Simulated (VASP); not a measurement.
# Rb8Tl4Ir4F23 (a cell with a defect) in VASP: notebook

One crystal, Rb8Tl4Ir4F23 (a cell with a defect), is run at these levels: PBE; tasks: single point.

Everything below comes from runs of VASP 6.6.1. Logs are shortened: lines on timing, memory, paths and dates and some standing lists are left out, and cuts for length are marked.

## 1. Starting point

The cell holds a defect, 39 atoms: a = 9.254 Å, b = 9.254 Å, c = 9.254 Å, α = 90.00°, β = 90.00°, γ = 90.00°.

## 2. Single point, PBE

Input file INCAR:

```
PREC     = Accurate       # precision mode
ENCUT    = 520            # plane-wave cutoff, eV
EDIFF    = 1E-7           # SCF threshold, eV
ISMEAR   = -1             # smearing method
SIGMA    = 0.05           # smearing width, eV
LREAL    = Auto         
LASPH    = T              # aspherical terms in the spheres
NELM     = 100            # most SCF steps
ALGO     = Fast           # electronic algorithm
ISIF     = 2              # what is computed and relaxed
LWAVE    = F              # write WAVECAR
LCHARG   = F              # write CHGCAR
GGA      = PE             # functional
NBANDS   = 186            # bands
```

Input file KPOINTS:

```
regular mesh
0
Gamma
  1 1 1
```

Input file POSCAR:

```
Rb8Tl4Ir4F23
1.0
    9.2540160000      0.0000000000      0.0000000000
    0.0000000000      9.2540160000      0.0000000000
    0.0000000000      0.0000000000      9.2540160000
Rb Tl Ir F
8 4 4 23
Direct
    0.7332708307      0.7629336280      0.7422399097
    0.2416140193      0.2265070646      0.2507776083
    0.2436239574      0.2300406656      0.7542779265
    0.7579736192      0.7548074263      0.2300298595
    0.2606111768      0.7525165290      0.2311861142
    0.7417752466      0.2566021066      0.7221729463
    0.7436447052      0.2693317150      0.2332284708
    0.2629020741      0.7527434575      0.7558772321
    0.5170836100      0.4875396801      0.5144144985
    0.0020747749      0.0056840187      0.5089898267
    0.0029608767      0.5068826334      0.0017073668
    0.4959684530      0.0014696322     -0.0027447543
   -0.0049275904     -0.0091960074      0.0174302703
    0.4968329426      0.4813477738      0.0076399263
    0.4908787709      0.0042359987      0.5004421864
    0.0056732126      0.5100920508      0.4953200859
    0.2179270060      0.4728325518      0.5449201730
    0.4485187836      0.5190070992      0.2974708494
    0.7813904795      0.5034678998      0.4757069795
    0.4820501715      0.2281495947      0.5091519185
    0.4904573323      0.7743773082      0.4761068060
    0.7034351356      0.0028420094      0.4953416981
   -0.0017397852     -0.0081370078      0.2447153755
    0.2790356101     -0.0261400024      0.5150628657
    0.0235249215      0.7258902513      0.4897441284
   -0.0156040361      0.2946720645      0.4906626485
   -0.0431812523      0.0262696758      0.7860587230
    0.7095513991      0.4599948822      0.0133671695
   -0.0079424976      0.4931156376      0.7149652648
    0.2782467634      0.4826337020     -0.0082234567
    0.0206180754      0.2060186626      0.0327749595
   -0.0212772487      0.7766682055     -0.0007888467
    0.0394963657      0.5063423275      0.2808942626
    0.2126644259     -0.0076399263      0.0031121623
    0.4870750169      0.0162740155      0.7189743350
    0.7735560431     -0.0165765869      0.0329262452
    0.5115400708      0.7071524406     -0.0086989260
    0.4759771325      0.2782143450     -0.0210611263
    0.4826012836      0.0052409678      0.2761503762
```

Potentials or basis: VASP PAW PBE potentials, release 64 (Rb_sv, Tl_d, Ir, F).

Run with:

```bash
> cat potpaw_PBE.64/Rb_sv/POTCAR potpaw_PBE.64/Tl_d/POTCAR potpaw_PBE.64/Ir/POTCAR potpaw_PBE.64/F/POTCAR > POTCAR
> mpirun -np 1 vasp_gam > vasp.out
```

OUTCAR:

```text
PREC = Accurate
   ENCUT = 520
   EDIFF = 1E-7
   ISMEAR = -1
   LREAL = Auto
   LASPH = T
   NELM = 100
   ISIF = 2
   GGA = PE

 ion  position               nearest neighbor table
   1  0.733  0.763  0.742-  37 3.13  22 3.20  27 3.22  35 3.28  32 3.29  21 3.34  36 3.40  29 3.47
                            19 3.47  25 3.58  28 3.77   9 3.87  15 3.88  12 3.91  10 3.99  13 4.10
   2  0.242  0.227  0.251-  31 2.88  39 3.04  23 3.13  34 3.17  33 3.21  20 3.27  26 3.32  18 3.34
                            38 3.36  30 3.39  24 3.40  17 3.56  13 3.82  10 3.85  15 3.86  12 3.92
   3  0.244  0.230  0.754-  17 2.98  35 3.02  38 3.02  20 3.16  34 3.20  30 3.22  24 3.26  27 3.27
                            31 3.31  29 3.39  26 3.47  10 3.80  12 3.87  15 3.89  13 4.02  14 4.05
   4  0.758  0.755  0.230-  36 2.80  32 2.96  23 3.13  37 3.21  19 3.26  21 3.37  22 3.40  28 3.42
                            25 3.45  39 3.47  33 3.51  18 3.65  13 3.67  11 3.86  12 3.97  16 4.05
   5  0.261  0.753  0.231-  18 2.84  34 3.09  33 3.10  21 3.11  39 3.14  37 3.24  25 3.26  23 3.29
                            24 3.34  30 3.34  32 3.39  12 3.84  13 3.85  14 3.92  11 3.92  15 4.02
   6  0.742  0.257  0.722-  27 2.98  20 3.12  26 3.12  22 3.17  29 3.19  35 3.24  19 3.25  28 3.30
                            38 3.43   9 3.55  36 3.84  15 3.88  10 3.88  16 3.98  14 4.05  12 4.15
   7  0.744  0.269  0.233-  28 2.71  19 3.14  31 3.22  36 3.24  26 3.27  38 3.42  39 3.46  22 3.48
                            23 3.49  33 3.54  20 3.54  18 3.63  14 3.66  11 3.90   9 3.90  13 4.01
   8  0.263  0.753  0.756-  24 3.03  37 3.20  35 3.22  34 3.22  17 3.27  30 3.32  25 3.32  21 3.34
                            32 3.47  29 3.49  27 3.81  12 3.87  15 3.93  11 4.02  14 4.05  16 4.06
   9  0.517  0.488  0.514-  18 2.13  20 2.42  19 2.48  21 2.69  17 2.79   6 3.55   1 3.87   7 3.90
                             8 4.07   3 4.12   4 4.24   2 4.28   5 4.30
  10  0.002  0.006  0.509-  23 2.45  24 2.58  25 2.60  27 2.60  26 2.68  22 2.77   3 3.80   2 3.85
                             6 3.88   1 3.99   8 4.07   4 4.14   5 4.22   7 4.26
  11  0.003  0.507  0.002-  32 2.51  30 2.56  33 2.61  29 2.66  28 2.75  31 2.80   4 3.86   7 3.90
                             5 3.92   8 4.02   3 4.09   2 4.11   1 4.20   6 4.23
  12  0.496  0.001  0.997-  38 2.57  35 2.58  39 2.58  36 2.60  34 2.62  37 2.73   5 3.84   8 3.87
                             3 3.87   1 3.91   2 3.92   4 3.97   7 4.02   6 4.15
  13  0.995  0.991  0.017-  32 1.99  31 2.01  34 2.02  36 2.06  23 2.10  27 2.19   4 3.67   2 3.82
                             5 3.85   7 4.01   3 4.02   1 4.10   8 4.11   6 4.36
  14  0.497  0.481  0.008-  38 1.91  28 1.98  30 2.03  37 2.10   7 3.66   5 3.92   2 4.03   3 4.05
                             8 4.05   6 4.05   4 4.06   1 4.20
  15  0.491  0.004  0.500-  22 1.97  24 1.99  35 2.03  20 2.08  39 2.08  21 2.14   2 3.86   1 3.88
                             6 3.88   3 3.89   8 3.93   5 4.02   7 4.20   4 4.21
  16  0.006  0.510  0.495-  26 2.00  25 2.00  33 2.01  29 2.04  17 2.05  19 2.08   6 3.98   4 4.05
                             8 4.06   5 4.07   7 4.09   2 4.10   1 4.13   3 4.16
  17  0.218  0.473  0.545-  16 2.05   9 2.79   3 2.98   8 3.27   2 3.56
  18  0.449  0.519  0.297-   9 2.13   5 2.84   2 3.34   7 3.63   4 3.65
  19  0.781  0.503  0.476-  16 2.08   9 2.48   7 3.14   6 3.25   4 3.26   1 3.47
  20  0.482  0.228  0.509-  15 2.08   9 2.42   6 3.12   3 3.16   2 3.27   7 3.54
  21  0.490  0.774  0.476-  15 2.14   9 2.69   5 3.11   1 3.34   8 3.34   4 3.37
  22  0.703  0.003  0.495-  15 1.97  10 2.77   6 3.17   1 3.20   4 3.40   7 3.48
  23  0.998  0.992  0.245-  13 2.10  10 2.45   4 3.13   2 3.13   5 3.29   7 3.49
  24  0.279  0.974  0.515-  15 1.99  10 2.58   8 3.03   3 3.26   5 3.34   2 3.40
  25  0.024  0.726  0.490-  16 2.00  10 2.60   5 3.26   8 3.32   4 3.45   1 3.58
  26  0.984  0.295  0.491-  16 2.00  10 2.68   6 3.12   7 3.27   2 3.32   3 3.47
  27  0.957  0.026  0.786-  13 2.19  10 2.60   6 2.98   1 3.22   3 3.27   8 3.81
  28  0.710  0.460  0.013-  14 1.98   7 2.71  11 2.75   6 3.30   4 3.42   1 3.77
  29  0.992  0.493  0.715-  16 2.04  11 2.66   6 3.19   3 3.39   1 3.47   8 3.49
  30  0.278  0.483  0.992-  14 2.03  11 2.56   3 3.22   8 3.32   5 3.34   2 3.39
  31  0.021  0.206  0.033-  13 2.01  11 2.80   2 2.88   7 3.22   3 3.31
  32  0.979  0.777  0.999-  13 1.99  11 2.51   4 2.96   1 3.29   5 3.39   8 3.47
  33  0.039  0.506  0.281-  16 2.01  11 2.61   5 3.10   2 3.21   4 3.51   7 3.54
  34  0.213  0.992  0.003-  13 2.02  12 2.62   5 3.09   2 3.17   3 3.20   8 3.22
  35  0.487  0.016  0.719-  15 2.03  12 2.58   3 3.02   8 3.22   6 3.24   1 3.28
  36  0.774  0.983  0.033-  13 2.06  12 2.60   4 2.80   7 3.24   1 3.40   6 3.84
  37  0.512  0.707  0.991-  14 2.10  12 2.73   1 3.13   8 3.20   4 3.21   5 3.24
  38  0.476  0.278  0.979-  14 1.91  12 2.57   3 3.02   2 3.36   7 3.42   6 3.43
  39  0.483  0.005  0.276-  15 2.08  12 2.58   2 3.04   5 3.14   7 3.46   4 3.47

  LATTYP: Found a simple cubic cell.
 ALAT       =     9.2540160000

  Lattice vectors:

 A1 = (   9.2540160000,   0.0000000000,   0.0000000000)
 A2 = (   0.0000000000,   9.2540160000,   0.0000000000)
 A3 = (   0.0000000000,   0.0000000000,   9.2540160000)

Analysis of symmetry for initial positions (statically):
=====================================================================
 Subroutine PRICEL returns:
 Original cell was already a primitive cell.

 Routine SETGRP: Setting up the symmetry group for a
 simple cubic supercell.

 Subroutine GETGRP returns: Found  1 space group operations
[... 142 lines left out ...]
 ===========================================

 Found      1 irreducible k-points:

 Following reciprocal coordinates:
            Coordinates               Weight
  0.000000  0.000000  0.000000      1.000000
   k-points           NKPTS =      1   k-points in BZ     NKDIM =      1   number of bands    NBANDS=    186
   number of dos      NEDOS =    301   number of ions     NIONS =     39
   total plane-waves  NPLWV = 343000
   dimension x,y,z NGX =    70 NGY =   70 NGZ =   70
   dimension x,y,z NGXF=   140 NGYF=  140 NGZF=  140
   ions per type =               8   4   4  23
   NGX,Y,Z   is equivalent  to a cutoff of  12.58, 12.58, 12.58 a.u.
   NGXF,Y,Z  is equivalent  to a cutoff of  25.15, 25.15, 25.15 a.u.
 SYSTEM =  unknown system
   PREC   = accura    normal or accurate (medium, high low for compatibility)
   ISTART =      0    job   : 0-new  1-cont  2-samecut
   ICHARG =      2    charge: 1-file 2-atom 10-const
   ISPIN  =      1    spin polarized calculation?
   LNONCOLLINEAR =      F non collinear calculations
   LSORBIT =      F    spin-orbit coupling
   LASPH  =      T    aspherical Exc in radial PAW
   ENCUT  =  520.0 eV  38.22 Ry    6.18 a.u.  17.21 17.21 17.21*2*pi/ulx,y,z
   NELM   =    100;   NELMIN=  2; NELMDL= -5     # of ELM steps
   EDIFF  = 0.1E-06   stopping-criterion for ELM
   LREAL  =      T    real-space projection
   EDIFFG = 0.1E-05   stopping-criterion for IOM
   NSW    =      0    number of steps for IOM
   IBRION =     -1    ionic relax: 0-MD 1-quasi-New 2-CG
   NFREE  =      0    steps in history (QN), initial steepest desc. (CG)
   ISIF   =      2    stress and relaxation
   ISYM   =      2    0-nonsym 1-usesym 2-fastsym
   POTIM  = 0.5000    time-step for ionic-motion
   TEBEG  =    0.0;   TEEND  =   0.0 temperature during run
   PSTRESS=    0.0 pullay stress
   NELECT =     321.0000    total number of electrons
   NUPDOWN=      -1.0000    fix difference up-down
   EMIN   =  10.00;   EMAX   =-10.00  energy-range for DOS
   EFERMI =   0.00;   METHOD = LEGACY
   ISMEAR =    -1;   SIGMA  =   0.05  broadening in eV -4-tet -1-fermi 0-gaus
   EFERMI_NEDOS =   21; number of points for ismear=-14 and -15
   IALGO  =     68    algorithm
   IMIX   =      4    mixing-type and parameters
     AMIX     =   0.40;   BMIX     =  1.00
     AMIX_MAG =   1.60;   BMIX_MAG =  1.00
  volume/ion in A,a.u.               =      20.32       137.13
  Fermi-wavevector in a.u.,A,eV,Ry     =   1.211285  2.288996 19.962615  1.467211
  Thomas-Fermi vector in A             =   2.346805
   LORBIT       =      0    0 simple, 1 ext, 2 COOP (PROOUT), +10 PAW based schemes
   GGA     = PE    functional components
   LHFCALC =     F    Hartree Fock is set to
   AEXX    =    0.0000 exact exchange contribution
   IVDW    =     0    specifies the selected vdW correction
   LEPSILON=     F    determine dielectric tensor
   LRPA    =     F    only Hartree local field effects (RPA)
 non-spin polarized calculation
 RMM-DIIS sequential band-by-band and
  energy-cutoff  :      520.00
  volume of cell :      792.48
 maximum number of plane-waves:     10684
 NGX is ok and might be reduce to    70
   NGX = 35   NGY = 35   NGZ = 35

 number of electron     321.0000048 magnetization

 Free energy of the ion-electron system (eV)
  ---------------------------------------------------
  ext. energy  EPLUGINS =         0.00000000
  ---------------------------------------------------
  free energy    TOTEN  =      -170.78934685 eV

  energy without entropy =     -170.64248289  energy(sigma->0) =     -170.71591487

 E-fermi :   1.8406     XC(G=0):  -8.5619

 val. band max:        1.7857249807   @ k =   0.0000   0.0000   0.0000
 cond. band min:       3.1899574026   @ k =   0.0000   0.0000   0.0000
 fundamental gap:      1.4042324218
 Fermi energy:         1.8405880673

 k-point     1 :       0.0000    0.0000    0.0000
  band No.  band energies     occupation
      1     -25.5227      2.00000
      2     -25.3914      2.00000
      3     -25.2101      2.00000
      4     -25.1774      2.00000
      5     -25.0463      2.00000
      6     -24.9980      2.00000
[... 164 lines left out ...]
    171       4.8381      0.00000
    172       5.0889      0.00000
 [bands above 172 left out]

------------------------ aborting loop because EDIFF is reached ----------------------------------------

  FORCE on cell =-STRESS in cart. coord.  units (eV):
  Direction    XX          YY          ZZ          XY          YZ          ZX
  --------------------------------------------------------------------------------------
  -------------------------------------------------------------------------------------
  Total        6.1588034      4.9479908     -0.4429853      0.5851178      1.0290605     -1.2997942
  in kB       12.4513426     10.0034252     -0.8955898      1.1829413      2.0804666     -2.6278128
  external PRESSURE =       7.1863927 kB  Pullay stress =       0.0000000 kB

 VOLUME and BASIS-vectors are now :
 -----------------------------------------------------------------------------
  energy-cutoff  :      520.00
  volume of cell :      792.48
      direct lattice vectors                 reciprocal lattice vectors
     9.254016000  0.000000000  0.000000000     0.108061192  0.000000000  0.000000000
     0.000000000  9.254016000  0.000000000     0.000000000  0.108061192  0.000000000
     0.000000000  0.000000000  9.254016000     0.000000000  0.000000000  0.108061192

 POSITION                                       TOTAL-FORCE (eV/Angst)
 -----------------------------------------------------------------------------------
      6.78570      7.06020      6.86870         0.106505      0.007417     -0.046161
      2.23590      2.09610      2.32070         0.076552      0.369146      0.117844
      2.25450      2.12880      6.98010        -0.107029      0.251106     -0.029772
      7.01430      6.98500      2.12870        -0.230068     -0.099789      0.337618
      2.41170      6.96380      2.13940         0.119955     -0.217469      0.364300
      6.86440      2.37460      6.68300         0.173815     -0.039539      0.076238
[... 31 lines left out ...]
      4.40470      2.57460      9.05912         0.020093     -2.156140      0.008621
      4.46600      0.04850      2.55550         0.091456      0.012446      0.170841
 -----------------------------------------------------------------------------------
    total drift:                               -0.004474      0.002883     -0.005978

  FREE ENERGIE OF THE ION-ELECTRON SYSTEM (eV)
  ---------------------------------------------------
  free  energy   TOTEN  =      -170.7893468496 eV

  energy  without entropy=     -170.6424828934  energy(sigma->0) =     -170.71591487
```

It took 4 min on 1 thread of AMD EPYC 9R45 (Zen 5), shared host; peak memory 0.76 GiB.

What came out:

* Free energy: -170.7893 eV
* Pressure: 0.7 GPa
* Largest force: 2.497 eV/Å
* Band gap on the k mesh: none (metal or under the smearing width)

Forces in eV/Å, atoms in the order of the input:
```
Rb   0.107  0.007 -0.046
Rb   0.077  0.369  0.118
Rb  -0.107  0.251 -0.030
Rb  -0.230 -0.100  0.338
Rb   0.120 -0.217  0.364
Rb   0.174 -0.040  0.076
Rb   0.117 -0.257  0.271
Rb  -0.062 -0.207 -0.237
Tl  -0.456  0.656  1.323
Tl  -0.270 -0.042  0.124
Tl  -0.007 -0.564 -0.126
Tl   0.108 -0.190  0.199
Ir  -1.141  1.375 -0.501
Ir  -0.638  2.172 -1.054
Ir  -0.691 -1.158 -1.035
Ir   0.256 -1.534  1.007
F    0.211  0.466 -0.283
F   -0.403  0.078 -1.224
F    0.428  0.452 -0.362
F    0.116 -0.771  0.034
F    0.282  0.983  0.601
F    1.665  0.315 -0.043
F    0.299 -0.313 -0.969
F   -1.314  0.370  0.011
F    0.018  0.869  0.183
F    0.014 -0.811  0.036
F    0.525 -0.528  1.061
F    1.022  0.189 -0.081
F   -0.443  0.284  0.337
F   -0.202  0.317  0.023
F   -0.238  0.703  0.008
F   -0.035 -0.905 -0.117
F   -0.208  0.182 -0.713
F    0.561 -0.136 -0.106
F    0.208 -0.266  0.429
F    0.006  0.258 -0.106
F    0.021 -0.114  0.310
F    0.020 -2.156  0.009
F    0.091  0.012  0.171
```

Caveat: an odd number of electrons without spin polarisation forces a metal; a magnetic or distorted state may lie lower. Spin-orbit coupling is left out, which matters for the levels of Ir, Tl.

## 3. Single point, PBE

Input file INCAR:

```
SYSTEM = Rb8Tl4Ir4F23
PREC = Accurate ; ENCUT = 520
EDIFF = 1E-7 ; ISMEAR = -1
SIGMA = 0.05 ; LREAL = Auto
LASPH = .TRUE. ; NELM = 100
ALGO = Fast ; ISIF = 2
LWAVE = .FALSE. ; LCHARG = .TRUE.
GGA = PE ; LELF = .TRUE.
LVHAR = .TRUE. ; NBANDS = 186
```

Input file KPOINTS:

```
Automatic mesh
0
G
  1 1 1
  0 0 0
```

Input file POSCAR:

```
Rb8Tl4Ir4F23
1.0
    9.2540160000      0.0000000000      0.0000000000
    0.0000000000      9.2540160000      0.0000000000
    0.0000000000      0.0000000000      9.2540160000
Rb Tl Ir F
8 4 4 23
Direct
    0.7414078385      0.7439580826      0.7680233101
    0.2317048079      0.2171057409      0.2608813298
    0.2327854199      0.2299001860      0.7750148692
    0.7570767113      0.7240099866      0.2535980054
    0.2462822627      0.7604698328      0.2160467412
    0.7455790005      0.2573369227      0.7158405605
    0.7474268469      0.2622537069      0.2203583828
    0.2348493886      0.7579087825      0.7463678472
    0.5023656756      0.4805373148      0.5224758635
   -0.0099848541      0.0089582728      0.5093248164
   -0.0025826625      0.5062991030     -0.0100280786
    0.4962710244     -0.0109682110     -0.0006483672
   -0.0177112294      0.0101145276      0.0210287080
    0.4870750169      0.4915703625      0.0062783553
    0.4800186211      0.0007564283      0.4982809626
    0.0029284583      0.5018253697      0.4857026398
    0.2343955316      0.4498371302      0.5252098116
    0.4192125884      0.5009932985      0.2569262902
    0.7760090322      0.5299753102      0.4888472205
    0.4847733136      0.2187158527      0.4986483706
    0.4806021515      0.7779757459      0.4939369026
    0.7056936145      0.0156256484      0.4995128601
    0.0181110558      0.0015884995      0.2383289590
    0.2512854959     -0.0067754367      0.5035651548
    0.0153879137      0.7493179178      0.4854216807
   -0.0278905937      0.2903820352      0.4727244906
   -0.0189863514      0.0140803733      0.7944334654
    0.7322658617      0.4579093012     -0.0071320387
   -0.0197103614      0.5145657842      0.6964327704
    0.2657765018      0.5309370548     -0.0362004993
   -0.0141452100      0.2248213100      0.0322886842
   -0.0357250301      0.7942389553     -0.0040198763
    0.0555434527      0.4989725542      0.2768527740
    0.2052190098      0.0047222741     -0.0197860043
    0.4761068060      0.0458179454      0.7271221489
    0.7620151078     -0.0013183465      0.0630861239
    0.5347624210      0.7018574422      0.0420033853
    0.4509393543      0.2629344924     -0.0115301292
    0.4440018258     -0.0171060867      0.2865566690
```

Potentials or basis: VASP PAW PBE potentials, release 64 (Rb_sv, Tl_d, Ir, F).

Run with:

```bash
> cat potpaw_PBE.64/Rb_sv/POTCAR potpaw_PBE.64/Tl_d/POTCAR potpaw_PBE.64/Ir/POTCAR potpaw_PBE.64/F/POTCAR > POTCAR
> mpirun -np 1 vasp_gam > vasp.out
```

Wall time 3.9 min (1 thread of AMD EPYC 9R45 (Zen 5), shared host); peak memory 0.71 GiB.

Results (log left out):

| Property | Result |
| --- | --- |
| Free energy | -170.2170 eV |
| Pressure | -0.9 GPa |
| Largest force | 2.125 eV/Å |
| Band gap on the k mesh | none (metal or under the smearing width) |

Forces on the atoms (eV/Å):
```
Rb   0.112  0.060 -0.127
Rb   0.236  0.493  0.020
Rb   0.034  0.128 -0.173
Rb  -0.086  0.295  0.083
Rb  -0.010 -0.307  0.352
Rb   0.061 -0.187  0.151
Rb  -0.106 -0.129  0.285
Rb  -0.104  0.043 -0.265
Tl  -0.754  0.629 -0.537
Tl  -0.383 -0.039 -0.026
Tl   0.176 -0.072  0.122
Tl  -0.212  0.157  0.130
Ir   0.586 -0.993 -1.146
Ir   0.745 -1.144 -0.252
Ir  -0.640  0.037  1.442
Ir   1.047  1.844  0.136
F   -1.312  0.481 -0.184
F    0.348 -0.124 -0.090
F    0.788 -0.162 -0.285
F    0.029  0.238 -0.192
F    0.052 -0.021  0.336
F   -0.527 -0.172 -0.044
F   -0.385 -0.054 -0.053
F    1.035  0.092  0.146
F    0.004 -1.650  0.163
F   -0.050 -0.600  0.170
F   -0.503  0.117  0.411
F   -1.531  0.244  0.182
F   -0.429 -0.087  1.611
F    0.764 -0.078  0.290
F    0.251  1.033  0.041
F    0.183 -0.740  0.126
F   -0.376 -0.048 -1.189
F   -0.446 -0.073  0.331
F    0.471 -0.674 -0.719
F    0.400  0.217 -0.182
F   -0.098  0.445 -0.363
F    0.148  0.816  0.055
F    0.481 -0.017 -0.757
```

Stress tensor (GPa, compression positive):
```
-2.35  0.24 -0.28
 0.24  0.05 -0.07
-0.28 -0.07 -0.28
```

Levels at points of the mesh, in eV from the Fermi level:
| k point | band 159 | band 160 | band 161 | band 162 | band 163 | band 164 |
| --- | --- | --- | --- | --- | --- | --- |
| (0.00, 0.00, 0.00) | -0.29 | -0.23 | 0.00 | 1.38 | 1.67 | 1.82 |

Caveat: an odd number of electrons without spin polarisation forces a metal; a magnetic or distorted state may lie lower. The run has no spin-orbit coupling, so splittings on Ir, Tl are missing.

[end of part 1 of 2]
